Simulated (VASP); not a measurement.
# Gap, carriers and strain in GeI2, part 8 of 11

Aim: the gap of GeI2, the masses at its band edges and their response to strain. The start is a cell from a database of measured crystal structures.

VASP 6.6.1, plane waves and PAW; the level of theory is named at each step.

So far, least gap on mesh and path (eV): step 3 (bands on a dense mesh, PBEsol) 1.80; step 5 (bands with spin-orbit coupling, PBEsol, spin-orbit coupling) 1.66; step 8 (bands on the mesh of the strain series, PBEsol) 1.80; step 10 (bands of the strained cell, strain hydrostatic -0.5 %, PBEsol) 1.78; step 14 (bands of the strained cell, strain along x -0.5 %, PBEsol) 1.79.

The database entry behind the starting cell has ideal inner coordinates that were not refined, so it need not match the best structure at ambient conditions.

## 16. Bands of the strained cell, strain along x 0.5 %

Level of this step: PBEsol; plane waves and PAW (Ge_d, I) (VASP).

Input file INCAR:

```
SYSTEM = GeI2
PREC = Accurate
ENCUT = 410
EDIFF = 1E-06
NELM = 100
ISMEAR = 0
SIGMA = 0.02
LREAL = .FALSE.
ALGO = Normal
GGA = PS
NBANDS = 27
LORBIT = 11
LWAVE = .FALSE.
LCHARG = .FALSE.
KPAR = 4
ISIF = 2
```

Input file POSCAR:

```
GeI2
1.0
    4.1506500362      0.0000000000      0.0000000000
   -2.0753250181      3.5766849490      0.0000000000
    0.0000000000      0.0000000000      6.7900000000
Ge I
1 2
Direct
    0.0000000000      0.0000000000      0.0000000000
    0.3338183833      0.6676367677      0.2576936553
    0.6661816167      0.3323632323      0.7423063447
```

Input file KPOINTS:

```
Automatic mesh
0
Gamma
8 8 4
0 0 0
```

Input file KPOINTS_OPT:

```
Line mode
16
Line-mode
Reciprocal
  0.00000000   0.00000000   0.00000000 GAMMA
  0.66833750  -0.33416875   0.00000000 X

  0.66833750  -0.33416875   0.00000000 X
  0.50000000   0.00000000   0.00000000 S

  0.50000000   0.00000000   0.00000000 S
  0.50000000   0.00000000   0.50000000 R

  0.50000000   0.00000000   0.50000000 R
  0.66833750  -0.33416875   0.50000000 A

  0.66833750  -0.33416875   0.50000000 A
  0.00000000   0.00000000   0.50000000 Z

  0.00000000   0.00000000   0.50000000 Z
  0.00000000   0.00000000   0.00000000 GAMMA

  0.00000000   0.00000000   0.00000000 GAMMA
  0.00000000   0.50000000   0.00000000 Y

  0.00000000   0.50000000   0.00000000 Y
  0.33166250   0.33416875   0.00000000 X1

  0.33166250   0.33416875   0.00000000 X1
  0.33166250   0.33416875   0.50000000 A1

  0.33166250   0.33416875   0.50000000 A1
  0.00000000   0.50000000   0.50000000 T

  0.00000000   0.50000000   0.50000000 T
  0.00000000   0.50000000   0.00000000 Y

  0.00000000   0.00000000   0.50000000 Z
  0.00000000   0.50000000   0.50000000 T
```

Potentials, in the order of the species: Ge_d and I (PBE family, release 64).

Started as:

```sh
$ mpirun -np 4 vasp_std
```

Output:

```text
[... set-up lines as in an earlier step ...]
 entering main loop
       N       E                     dE             d eps       ncg     rms          rms(c)
DAV:   1     0.202244588476E+03    0.20224E+03   -0.10589E+04  5312   0.137E+03
DAV:   2     0.208215367135E+02   -0.18142E+03   -0.16884E+03  4679   0.460E+02
DAV:   3    -0.815106945744E+01   -0.28973E+02   -0.28678E+02  5087   0.965E+01
DAV:   4    -0.942358002022E+01   -0.12725E+01   -0.12715E+01  5122   0.230E+01
[...]
DAV:  10    -0.942538006639E+01   -0.14708E-05   -0.27094E-05  5242   0.276E-02    0.145E-02
DAV:  11    -0.942538270938E+01   -0.26430E-05   -0.31355E-06  4692   0.102E-02    0.372E-03
DAV:  12    -0.942538309952E+01   -0.39014E-06   -0.36100E-07  3615   0.337E-03
   1 F= -.94253831E+01 E0= -.94253831E+01  d E =-.356110E-27
 Start KPOINTS_OPT (optional k-point list driver)
k-point batch [1-78\192]
       N       E                     dE             ncg
DAV:   1    -0.167957900750E+04   -0.53405E+05     5392
DAV:   2    -0.157407803424E+05   -0.14061E+05     4734
DAV:   3    -0.179127029232E+05   -0.21719E+04     5105
DAV:   4    -0.180068334931E+05   -0.94131E+02     5132
[...]
DAV:   8    -0.180096839064E+05   -0.56042E-04     4957
DAV:   9    -0.180096839092E+05   -0.27426E-05     3786
DAV:  10    -0.180096839096E+05   -0.44076E-06     3190
[...]
k-point batch [157-192\192]
       N       E                     dE             ncg
DAV:   1     0.325849313930E+05   -0.23459E+05     2470
DAV:   2     0.259843866127E+05   -0.66005E+04     2170
DAV:   3     0.249467517363E+05   -0.10376E+04     2368
DAV:   4     0.249010605393E+05   -0.45691E+02     2472
[...]
DAV:   8     0.248996798123E+05   -0.23355E-04     2288
DAV:   9     0.248996798112E+05   -0.11357E-05     1764
DAV:  10     0.248996798110E+05   -0.21996E-06     1429
```

It took 54 s on 4 MPI ranks of Intel Xeon 6975P-C (Granite Rapids), shared host; peak memory 1.3 GiB; 3.6 min of CPU time.

From OUTCAR (step 16):

```text
  Total        0.4350890      0.5474161      0.2487119      0.0000000      0.0165601      0.0000000
  in kB        6.9154768      8.7008471      3.9531250      0.0000000      0.2632123      0.0000000
  external PRESSURE =       6.5231497 kB  Pullay stress =       0.0000000 kB

 POSITION                                       TOTAL-FORCE (eV/Angst)
 -----------------------------------------------------------------------------------
      0.00000      0.00000      0.00000         0.000000      0.000000      0.000000
     -0.00000      2.38793      1.74974         0.000000      0.002105      0.001452
      2.07533      1.18876      5.04026        -0.000000     -0.002105     -0.001452
 -----------------------------------------------------------------------------------
    total drift:                               -0.000000     -0.000000      0.000000

  FREE ENERGIE OF THE ION-ELECTRON SYSTEM (eV)
  ---------------------------------------------------
  free  energy   TOTEN  =        -9.4253830995 eV

  energy  without entropy=       -9.4253830995  energy(sigma->0) =       -9.42538310

[... 2 parts as in an earlier step ...]

[... 1 further part left out ...]
[key lines of the parts left out:]
E-fermi :   3.8860
```

The run ends at a pressure of 0.65 GPa, with forces up to 0.0026 eV/Å.

## 17. Strained cell, atoms relaxed

Changes to INCAR since step 16:

```diff
@@ -10,3 +10,3 @@
 GGA = PS
-NBANDS = 27
+NBANDS = 20
 LORBIT = 11
@@ -15,2 +15,5 @@
 KPAR = 4
+IBRION = 2
+NSW = 30
 ISIF = 2
+EDIFFG = -0.003
```

Input file POSCAR:

```
GeI2
1.0
    4.1300000360      0.0000000000      0.0000000000
   -2.0650000180      3.5588015243      0.0000000000
    0.0000000000      0.0000000000      6.7900000000
Ge I
1 2
Direct
    0.0000000000      0.0000000000      0.0000000000
    0.3333333330      0.6666666670      0.2583347488
    0.6666666670      0.3333333330      0.7416652512
```

KPOINTS is that of step 16.

Started as:

```sh
$ mpirun -np 4 vasp_std
```

Output:

```text
[... set-up lines as in an earlier step ...]
 entering main loop
       N       E                     dE             d eps       ncg     rms          rms(c)
DAV:   1     0.191523028576E+03    0.19152E+03   -0.11295E+04  3652   0.182E+03
DAV:   2     0.156432336910E+02   -0.17588E+03   -0.16817E+03  3596   0.471E+02
DAV:   3    -0.844784986296E+01   -0.24091E+02   -0.23801E+02  3748   0.116E+02
DAV:   4    -0.941896123588E+01   -0.97111E+00   -0.97021E+00  3704   0.259E+01
[...]
DAV:  10    -0.941880508130E+01    0.84228E-06   -0.38640E-05  3696   0.553E-02    0.138E-02
DAV:  11    -0.941880853723E+01   -0.34559E-05   -0.50517E-06  3580   0.144E-02    0.249E-03
DAV:  12    -0.941880866789E+01   -0.13067E-06   -0.20485E-07  2396   0.411E-03
   1 F= -.94188087E+01 E0= -.94188087E+01  d E =-.941881E+01
[...]
2 F= -.94188665E+01 E0= -.94188665E+01  d E =-.577859E-04
[...]
3 F= -.94189498E+01 E0= -.94189498E+01  d E =-.141089E-03
[...]
4 F= -.94189506E+01 E0= -.94189506E+01  d E =-.141913E-03
[...]
5 F= -.94189527E+01 E0= -.94189527E+01  d E =-.210703E-05
 trial-energy change:   -0.000002  1 .order   -0.000002   -0.000003   -0.000002
 step:   4.8296(harm=  4.8296)  dis= 0.00083  next Energy=    -9.418954 (dE=-0.362E-05)
 reached required accuracy - stopping structural energy minimisation
```

Run time: 42 s. Hardware: 4 MPI ranks; peak memory 1 GiB.

OUTCAR, selected parts (step 17):

```text
  Total        0.6108406      0.7268011      0.2927651      0.0000000      0.0188018      0.0000000
  in kB        9.8065194     11.6681644      4.7000912      0.0000000      0.3018459      0.0000000
  external PRESSURE =       8.7249250 kB  Pullay stress =       0.0000000 kB

 POSITION                                       TOTAL-FORCE (eV/Angst)
 -----------------------------------------------------------------------------------
     -2.06500      3.55880      0.00000         0.000000      0.000000      0.000000
     -0.00000      2.37598      1.75847         0.000000      0.002155     -0.001398
      2.06500      1.18283      5.03153        -0.000000     -0.002155      0.001398
 -----------------------------------------------------------------------------------
    total drift:                                0.000000      0.000000     -0.000000

  FREE ENERGIE OF THE ION-ELECTRON SYSTEM (eV)
  ---------------------------------------------------
  free  energy   TOTEN  =        -9.4189526875 eV

  energy  without entropy=       -9.4189526875  energy(sigma->0) =       -9.41895269

[... 2 parts as in an earlier step ...]

[... 2 further parts left out ...]
[key lines of the parts left out:]
E-fermi :   3.9792
```

## 18. Bands of the strained cell

Changes to INCAR since step 17:

```diff
@@ -10,3 +10,3 @@
 GGA = PS
-NBANDS = 20
+NBANDS = 27
 LORBIT = 11
@@ -15,5 +15,2 @@
 KPAR = 4
-IBRION = 2
-NSW = 30
 ISIF = 2
-EDIFFG = -0.003
```

Input file POSCAR:

```
GeI2
1.0
    4.1300000360      0.0000000000      0.0000000000
   -2.0650000180      3.5588015243      0.0000000000
    0.0000000000      0.0000000000      6.7900000000
Ge I
1 2
Direct
    0.0000000000      0.0000000000      0.0000000000
    0.3338168071      0.6676336152      0.2589800669
    0.6661831929      0.3323663848      0.7410199331
```

KPOINTS is that of step 17.

Input file KPOINTS_OPT:

```
Line mode
16
Line-mode
Reciprocal
  0.00000000   0.00000000   0.00000000 GAMMA
  0.66834592  -0.33417296   0.00000000 X

  0.66834592  -0.33417296   0.00000000 X
  0.50000000   0.00000000   0.00000000 S

  0.50000000   0.00000000   0.00000000 S
  0.50000000   0.00000000   0.50000000 R

  0.50000000   0.00000000   0.50000000 R
  0.66834592  -0.33417296   0.50000000 A

  0.66834592  -0.33417296   0.50000000 A
  0.00000000   0.00000000   0.50000000 Z

  0.00000000   0.00000000   0.50000000 Z
  0.00000000   0.00000000   0.00000000 GAMMA

  0.00000000   0.00000000   0.00000000 GAMMA
  0.00000000   0.50000000   0.00000000 Y

  0.00000000   0.50000000   0.00000000 Y
  0.33165408   0.33417296   0.00000000 X1

  0.33165408   0.33417296   0.00000000 X1
  0.33165408   0.33417296   0.50000000 A1

  0.33165408   0.33417296   0.50000000 A1
  0.00000000   0.50000000   0.50000000 T

  0.00000000   0.50000000   0.50000000 T
  0.00000000   0.50000000   0.00000000 Y

  0.00000000   0.00000000   0.50000000 Z
  0.00000000   0.50000000   0.50000000 T
```

Started as:

```sh
$ mpirun -np 4 vasp_std
```

Output:

```text
[... set-up lines as in an earlier step ...]
 entering main loop
       N       E                     dE             d eps       ncg     rms          rms(c)
DAV:   1     0.200334330751E+03    0.20033E+03   -0.10511E+04  5344   0.136E+03
DAV:   2     0.201724245219E+02   -0.18016E+03   -0.16781E+03  4791   0.459E+02
DAV:   3    -0.818046876118E+01   -0.28353E+02   -0.28075E+02  5003   0.957E+01
DAV:   4    -0.941660944513E+01   -0.12361E+01   -0.12353E+01  5154   0.224E+01
[...]
DAV:  10    -0.941894985730E+01   -0.10128E-05   -0.28069E-05  5185   0.297E-02    0.143E-02
DAV:  11    -0.941895240792E+01   -0.25506E-05   -0.30477E-06  4659   0.986E-03    0.359E-03
DAV:  12    -0.941895274545E+01   -0.33753E-06   -0.32961E-07  3681   0.316E-03
   1 F= -.94189527E+01 E0= -.94189527E+01  d E =-.785632E-22
 Start KPOINTS_OPT (optional k-point list driver)
k-point batch [1-78\192]
       N       E                     dE             ncg
DAV:   1    -0.126034669581E+04   -0.52922E+05     5408
DAV:   2    -0.154814485955E+05   -0.14221E+05     4804
DAV:   3    -0.177056913746E+05   -0.22242E+04     5118
DAV:   4    -0.178050008715E+05   -0.99309E+02     5079
[...]
DAV:   8    -0.178080357137E+05   -0.72277E-04     4705
DAV:   9    -0.178080357158E+05   -0.21277E-05     3692
DAV:  10    -0.178080357162E+05   -0.40378E-06     3108
[...]
k-point batch [157-192\192]
       N       E                     dE             ncg
DAV:   1     0.331837445735E+05   -0.23165E+05     2507
DAV:   2     0.265838795475E+05   -0.65999E+04     2172
DAV:   3     0.255427090268E+05   -0.10412E+04     2410
DAV:   4     0.254969962780E+05   -0.45713E+02     2400
[...]
DAV:   8     0.254956082321E+05   -0.21279E-04     2220
DAV:   9     0.254956082311E+05   -0.10112E-05     1852
DAV:  10     0.254956082309E+05   -0.18667E-06     1484
```

It took 50 s on 4 MPI ranks; peak memory 1.3 GiB; 3.3 min of CPU time.

OUTCAR, selected parts (step 18):

```text
  Total        0.6151926      0.7298602      0.2958715      0.0000000      0.0180379      0.0000000
  in kB        9.8763864     11.7172759      4.7499611      0.0000000      0.2895830      0.0000000
  external PRESSURE =       8.7812078 kB  Pullay stress =       0.0000000 kB

 POSITION                                       TOTAL-FORCE (eV/Angst)
 -----------------------------------------------------------------------------------
      0.00000      0.00000      0.00000         0.000000      0.000000      0.000000
     -0.00000      2.37598      1.75847        -0.000000      0.002285     -0.001373
      2.06500      1.18283      5.03153         0.000000     -0.002285      0.001373
 -----------------------------------------------------------------------------------
    total drift:                               -0.000000     -0.000000     -0.000000

  FREE ENERGIE OF THE ION-ELECTRON SYSTEM (eV)
  ---------------------------------------------------
  free  energy   TOTEN  =        -9.4189527454 eV

  energy  without entropy=       -9.4189527454  energy(sigma->0) =       -9.41895275

[... 2 parts as in an earlier step ...]

[... 1 further part left out ...]
[key lines of the parts left out:]
E-fermi :   4.0265
```

Electronic bands along the path, in eV, zero at the valence-band top; v1 is the highest filled band, c1 the lowest empty one:

| point | v4 | v3 | v2 | v1 | c1 | c2 | c3 | c4 |
| --- | --- | --- | --- | --- | --- | --- | --- | --- |
| Γ | -1.35 | -1.33 | -1.25 | -1.23 | 2.10 | 2.55 | 2.57 | 6.27 |
| 0.53 of the way | -2.20 | -2.10 | -1.33 | -0.46 | 2.93 | 3.09 | 3.38 | 5.74 |
| X | -3.57 | -2.51 | -2.50 | -1.14 | 3.92 | 3.93 | 4.22 | 6.30 |
| 0.53 of the way | -3.33 | -2.39 | -2.02 | -0.81 | 3.19 | 3.21 | 4.22 | 4.92 |
| S | -2.83 | -2.51 | -1.26 | -0.79 | 2.26 | 3.00 | 4.19 | 4.25 |
| 0.53 of the way | -2.73 | -1.96 | -1.47 | -1.31 | 2.66 | 3.26 | 3.30 | 4.55 |
| R | -2.63 | -2.00 | -1.65 | -1.41 | 2.56 | 3.01 | 3.56 | 4.70 |
| 0.47 of the way | -3.17 | -1.62 | -1.56 | -0.81 | 2.65 | 2.99 | 3.38 | 5.37 |
| A | -3.91 | -1.47 | -1.47 | -0.34 | 2.62 | 2.63 | 3.36 | 7.00 |
| 0.47 of the way | -2.74 | -1.84 | -1.80 | -0.25 | 2.57 | 3.51 | 3.60 | 5.54 |
| Z | -1.45 | -1.08 | -1.06 | -0.01 | 1.79 | 2.35 | 2.37 | 5.90 |
| 0.47 of the way | -1.41 | -1.14 | -1.12 | -0.36 | 1.94 | 2.44 | 2.46 | 6.15 |
| Γ | -1.35 | -1.33 | -1.25 | -1.23 | 2.10 | 2.55 | 2.57 | 6.27 |
| 0.47 of the way | -2.29 | -1.32 | -1.08 | -0.36 | 2.25 | 2.88 | 3.25 | 5.27 |
| Y | -2.87 | -2.51 | -1.29 | -0.82 | 2.22 | 2.98 | 4.19 | 4.25 |
| 0.47 of the way | -3.35 | -2.40 | -2.03 | -0.83 | 3.15 | 3.16 | 4.22 | 4.89 |
| X1 | -3.57 | -2.51 | -2.50 | -1.14 | 3.92 | 3.93 | 4.22 | 6.30 |
| 0.47 of the way | -3.74 | -2.02 | -2.01 | -0.79 | 3.32 | 3.32 | 3.84 | 6.54 |
| A1 | -3.91 | -1.47 | -1.47 | -0.34 | 2.62 | 2.63 | 3.36 | 7.00 |
| 0.47 of the way | -3.28 | -1.61 | -1.54 | -0.72 | 2.66 | 2.89 | 3.38 | 5.55 |
| T | -2.67 | -2.00 | -1.68 | -1.42 | 2.56 | 2.97 | 3.54 | 4.70 |
| 0.47 of the way | -2.77 | -1.96 | -1.50 | -1.34 | 2.62 | 3.26 | 3.28 | 4.55 |
| Y | -2.87 | -2.51 | -1.29 | -0.82 | 2.22 | 2.98 | 4.19 | 4.25 |
| jump to Z | -1.45 | -1.08 | -1.06 | -0.01 | 1.79 | 2.35 | 2.37 | 5.90 |
| 0.47 of the way | -2.20 | -2.13 | -1.35 | -0.58 | 2.76 | 3.07 | 3.60 | 5.35 |
| T | -2.67 | -2.00 | -1.68 | -1.42 | 2.56 | 2.97 | 3.54 | 4.70 |

Of the projections kept (Ge, I), the largest for each band there; the rest of the weight can lie on other orbitals:

| point | v4 | v3 | v2 | v1 | c1 | c2 | c3 | c4 |
| --- | --- | --- | --- | --- | --- | --- | --- | --- |
| Γ | I 0.85 | I 0.83 | I 0.97 | I 0.97 | Ge 0.55 | Ge 0.68 | Ge 0.68 | I 0.61 |
| X | I 0.74 | I 0.96 | I 0.96 | I 0.72 | Ge 0.50 | I 0.51 | Ge 0.55 | I 0.87 |
| S | I 0.78 | I 0.87 | I 0.97 | I 0.79 | Ge 0.62 | Ge 0.61 | I 0.77 | I 0.52 |
| R | I 0.76 | I 0.87 | I 0.98 | I 0.79 | Ge 0.60 | I 0.55 | Ge 0.56 | I 0.67 |
| A | I 0.77 | I 0.97 | I 0.97 | I 0.74 | Ge 0.57 | Ge 0.58 | Ge 0.66 | I 0.96 |
| Z | I 0.85 | I 0.97 | I 0.97 | I 0.70 | Ge 0.67 | Ge 0.71 | Ge 0.71 | I 0.81 |

Between step 8 and this run (strain along y -0.5 %) the value for the least gap on mesh and path moves from 1.80 eV to 1.79 eV.

## 19. Strained cell, atoms relaxed

Changes to INCAR since step 18:

```diff
@@ -10,3 +10,3 @@
 GGA = PS
-NBANDS = 27
+NBANDS = 20
 LORBIT = 11
@@ -15,2 +15,5 @@
 KPAR = 4
+IBRION = 2
+NSW = 30
 ISIF = 2
+EDIFFG = -0.003
```

Input file POSCAR:

```
GeI2
1.0
    4.1300000360      0.0000000000      0.0000000000
   -2.0650000180      3.5945683737      0.0000000000
    0.0000000000      0.0000000000      6.7900000000
Ge I
1 2
Direct
    0.0000000000      0.0000000000      0.0000000000
    0.3333333330      0.6666666670      0.2583347488
    0.6666666670      0.3333333330      0.7416652512
```

KPOINTS is that of step 18.

Started as:

```sh
$ mpirun -np 4 vasp_std
```

Output:

```text
[... set-up lines as in an earlier step ...]
 entering main loop
       N       E                     dE             d eps       ncg     rms          rms(c)
DAV:   1     0.190467149252E+03    0.19047E+03   -0.11410E+04  3664   0.180E+03
DAV:   2     0.154844978118E+02   -0.17498E+03   -0.16763E+03  3624   0.475E+02
DAV:   3    -0.844601102897E+01   -0.23931E+02   -0.23702E+02  3720   0.115E+02
DAV:   4    -0.942927562820E+01   -0.98326E+00   -0.98239E+00  3720   0.262E+01
[...]
DAV:  10    -0.942524742808E+01    0.47889E-07   -0.34522E-05  3640   0.510E-02    0.144E-02
DAV:  11    -0.942525087681E+01   -0.34487E-05   -0.49486E-06  3572   0.141E-02    0.356E-03
DAV:  12    -0.942525102013E+01   -0.14332E-06   -0.24155E-07  2384   0.411E-03
   1 F= -.94252510E+01 E0= -.94252510E+01  d E =-.942525E+01
[...]
2 F= -.94253036E+01 E0= -.94253036E+01  d E =-.525916E-04
[...]
3 F= -.94253857E+01 E0= -.94253857E+01  d E =-.134698E-03
[...]
4 F= -.94253886E+01 E0= -.94253886E+01  d E =-.137544E-03
[...]
5 F= -.94253907E+01 E0= -.94253907E+01  d E =-.209175E-05
 trial-energy change:   -0.000002  1 .order   -0.000002   -0.000002   -0.000002
 step:   4.8578(harm=  4.8578)  dis= 0.00080  next Energy=    -9.425392 (dE=-0.336E-05)
 reached required accuracy - stopping structural energy minimisation
```

Elapsed: 33 s, on 4 MPI ranks; peak memory 1 GiB.

Parts of OUTCAR (step 19):

```text
  Total        0.5437005      0.4287634      0.2435510      0.0000000     -0.0174076      0.0000000
  in kB        8.6417909      6.8149350      3.8710964      0.0000000     -0.2766838      0.0000000
  external PRESSURE =       6.4426074 kB  Pullay stress =       0.0000000 kB

 POSITION                                       TOTAL-FORCE (eV/Angst)
 -----------------------------------------------------------------------------------
      0.00000      0.00000      0.00000        -0.000000      0.000000      0.000000
     -0.00000      2.39293      1.74975         0.000000     -0.002012      0.001375
      2.06500      1.20163      5.04025         0.000000      0.002012     -0.001375
 -----------------------------------------------------------------------------------
    total drift:                               -0.000000      0.000000      0.000000

  FREE ENERGIE OF THE ION-ELECTRON SYSTEM (eV)
  ---------------------------------------------------
  free  energy   TOTEN  =        -9.4253906557 eV

  energy  without entropy=       -9.4253906557  energy(sigma->0) =       -9.42539066

[... 2 parts as in an earlier step ...]

[... 2 further parts left out ...]
[key lines of the parts left out:]
E-fermi :   3.8752
```

(Continued in part 9 of 11.)

[Lines on the potential files, build, host, timing and source positions are cut from VASP's logs without a mark.]

[Logs are printed without paths, hosts, clocks, repeated set-up lines and the standing remarks that a program may print on its own settings, such as how far it seeks lower states.]

[Hosts, paths, dates, database ids (printed as entryN), source tags and the programs' standing remarks are cut or masked in the printed files.]

[In band tables of VASP the shares of atoms and orbitals are scaled to a sum of 1 inside the atoms' spheres.]
